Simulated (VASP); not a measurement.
# TbCu2S2 (P-3m1) in VASP: equation of state, part 2 of 2

VASP 6.6.1. The steps go on from the part before.

### 6 Equation of state, PBE, collinear spin, ferromagnetic start, 17.94 Å³/atom (volume scaled by 1.04)

File INCAR:

```
PREC = Accurate
ENCUT = 520
EDIFF = 1E-7
ISMEAR = -1
SIGMA = 0.05
LREAL = False
LASPH = True
NELM = 120
ALGO = Normal
ISIF = 2
LWAVE = False
LCHARG = False
ISPIN = 2
MAGMOM = 6 0.6 0.6 0 0
LORBIT = 11
LMAXMIX = 6
GGA = PE
NBANDS = 38
```

File KPOINTS:

```
Automatic mesh
0
Gamma
  8 8 4
```

File POSCAR:

```
TbCu2S2
1.0
    4.0059851426      0.0000000000      0.0000000000
   -2.0029925713      3.4692849007      0.0000000000
    0.0000000000      0.0000000000      6.4557372341
Tb Cu S
1 2 2
Direct
    0.0000000000      0.0000000000      0.0000000000
    0.3333333333      0.6666666667      0.3285090000
    0.6666666667      0.3333333333      0.6714910000
    0.3333333333      0.6666666667      0.7294860000
    0.6666666667      0.3333333333      0.2705140000
```

Potentials or basis: VASP PAW PBE potentials, release 64 (Tb, Cu, S).

The run is started by

```bash
cat potpaw_PBE.64/Tb/POTCAR potpaw_PBE.64/Cu/POTCAR potpaw_PBE.64/S/POTCAR > POTCAR
mpirun -np 1 vasp_std > vasp.out
```

OUTCAR:

```text
PREC = Accurate
   ENCUT = 520
   EDIFF = 1E-7
   ISMEAR = -1
   LREAL = False
   LASPH = True
   NELM = 120
   ISIF = 2
   ISPIN = 2
   LORBIT = 11
   GGA = PE

 Found     35 irreducible k-points:

 Following reciprocal coordinates:
            Coordinates               Weight
  0.000000  0.000000  0.000000      1.000000
  0.125000 -0.000000  0.000000      6.000000
  0.250000 -0.000000  0.000000      6.000000
  0.375000  0.000000  0.000000      6.000000
  0.500000 -0.000000  0.000000      3.000000
  0.125000  0.125000  0.000000      6.000000
   k-points           NKPTS =     35   k-points in BZ     NKDIM =     35   number of bands    NBANDS=     38
   number of dos      NEDOS =    301   number of ions     NIONS =      5
   total plane-waves  NPLWV =  43200
   dimension x,y,z NGX =    30 NGY =   30 NGZ =   48
   dimension x,y,z NGXF=    60 NGYF=   60 NGZF=   96
   ions per type =               1   2   2
   NGX,Y,Z   is equivalent  to a cutoff of  12.45, 12.45, 12.36 a.u.
[... 572 lines left out ...]
  -------------------------------------------------------------------------------------
  Total       -1.1840494     -1.1840494     -0.6009926      0.0000000      0.0000000     -0.0000000
  in kB      -21.1439072    -21.1439072    -10.7320959      0.0000000      0.0000000     -0.0000000
  external PRESSURE =     -17.6733034 kB  Pullay stress =       0.0000000 kB

 VOLUME and BASIS-vectors are now :
 -----------------------------------------------------------------------------
  energy-cutoff  :      520.00
  volume of cell :       89.72
      direct lattice vectors                 reciprocal lattice vectors
     4.005985143  0.000000000  0.000000000     0.249626487  0.144121920  0.000000000
    -2.002992571  3.469284901  0.000000000     0.000000000  0.288243839  0.000000000
     0.000000000  0.000000000  6.455737234     0.000000000  0.000000000  0.154900976

 POSITION                                       TOTAL-FORCE (eV/Angst)
 -----------------------------------------------------------------------------------
      0.00000      0.00000      0.00000         0.000000      0.000000      0.000000
     -0.00000      2.31286      2.12077         0.000000      0.000000      0.139863
      2.00299      1.15643      4.33497        -0.000000     -0.000000     -0.139863
     -0.00000      2.31286      4.70937         0.000000     -0.000000      0.125561
      2.00299      1.15643      1.74637        -0.000000      0.000000     -0.125561
 -----------------------------------------------------------------------------------
    total drift:                               -0.000000      0.000000      0.000000

  FREE ENERGIE OF THE ION-ELECTRON SYSTEM (eV)
  ---------------------------------------------------
  free  energy   TOTEN  =       -29.6161388145 eV

  energy  without entropy=      -29.5472047911  energy(sigma->0) =      -29.58167180

 total charge

# of ion       s       p       d       f       tot
--------------------------------------------------
    1        2.018   5.643   0.432   8.280  16.374
    2        0.363   0.330   9.265   0.000   9.957
    3        0.363   0.330   9.265   0.000   9.957
    4        1.311   2.389   0.000   0.000   3.700
    5        1.311   2.389   0.000   0.000   3.700
--------------------------------------------------
tot          5.366  11.080  18.961   8.280  43.688

 magnetization (x)

# of ion       s       p       d       f       tot
--------------------------------------------------
    1       -0.006  -0.055   0.028   5.498   5.465
    2       -0.007  -0.003  -0.008   0.000  -0.017
    3       -0.007  -0.003  -0.008   0.000  -0.017
    4       -0.002  -0.014   0.000   0.000  -0.016
    5       -0.002  -0.014   0.000   0.000  -0.016
--------------------------------------------------
tot         -0.023  -0.088   0.012   5.498   5.399
```

OSZICAR:

```text
N       E                     dE             d eps       ncg     rms          rms(c)
DAV:   1     0.423399831169E+03    0.42340E+03   -0.20700E+04  7368   0.584E+03
DAV:   2     0.641332844375E+02   -0.35927E+03   -0.33196E+03  6456   0.645E+02
[... 47 lines left out ...]
DAV:  50    -0.296161364806E+02   -0.56851E-05   -0.96698E-06  9212   0.137E-01    0.385E-02
DAV:  51    -0.296161406472E+02   -0.41666E-05   -0.64581E-06  9892   0.744E-02    0.355E-02
DAV:  52    -0.296161401958E+02    0.45143E-06   -0.82911E-07  7696   0.280E-02    0.268E-02
DAV:  53    -0.296161398156E+02    0.38020E-06   -0.25024E-07  5228   0.108E-02    0.192E-02
DAV:  54    -0.296161388848E+02    0.93075E-06   -0.23214E-07  5148   0.234E-02    0.975E-03
DAV:  55    -0.296161388145E+02    0.70361E-07   -0.70152E-08  3368   0.883E-03
   1 F= -.29616139E+02 E0= -.29581672E+02  d E =-.689340E-01  mag=     5.4818
```

It took 9.9 min on 1 thread of Intel Xeon Platinum 8559C (Emerald Rapids), shared host; peak memory 0.39 GiB.

What came out:

```
Free energy                                           : -29.6161 eV
Pressure                                              : -1.8 GPa
Largest force                                         : 0.140 eV/Å
Band gap on the k mesh                                : none (metal or under the smearing width)
Net moment                                            : 5.48 μB per cell
Site moments                                          : Tb +5.46; Cu -0.02; S -0.02 μB
Valence electrons inside the program's atomic spheres : Tb 16.37; Cu 9.96; S 3.70
```

Caveat: the magnetic or orbital state may not be the lowest; spin-orbit coupling is left out, which moves the levels of the heavy elements; without U or exact exchange the f levels are misplaced, which can close gaps and shift moments and volumes.

### 7 Equation of state, PBE, collinear spin, ferromagnetic start

This step only gathers the single runs of the series.

What came out:

```yaml
Equilibrium_volume: 17.56 Å³/atom
Bulk_modulus_at_fixed_shape_and_positions: 83 GPa
Pressure_derivative_of_the_bulk_modulus: 4.5
```

Energy against volume, from the lowest point:
```tsv
volume (Å³/atom)	energy (meV/atom)
16.219	31.08
16.564	16.53
16.909	6.81
17.254	1.45
17.599	0.00
17.944	2.02
```

Caveat: the magnetic or orbital state may not be the lowest; the cell was scaled at fixed shape and fractional positions, which overstates the stiffness of a crystal with free parameters, most of all of layers and chains; spin-orbit coupling is left out, which moves the levels of the heavy elements; without U or exact exchange the f levels are misplaced, which can close gaps and shift moments and volumes. The state reached can hang on the start; a lower one may exist.
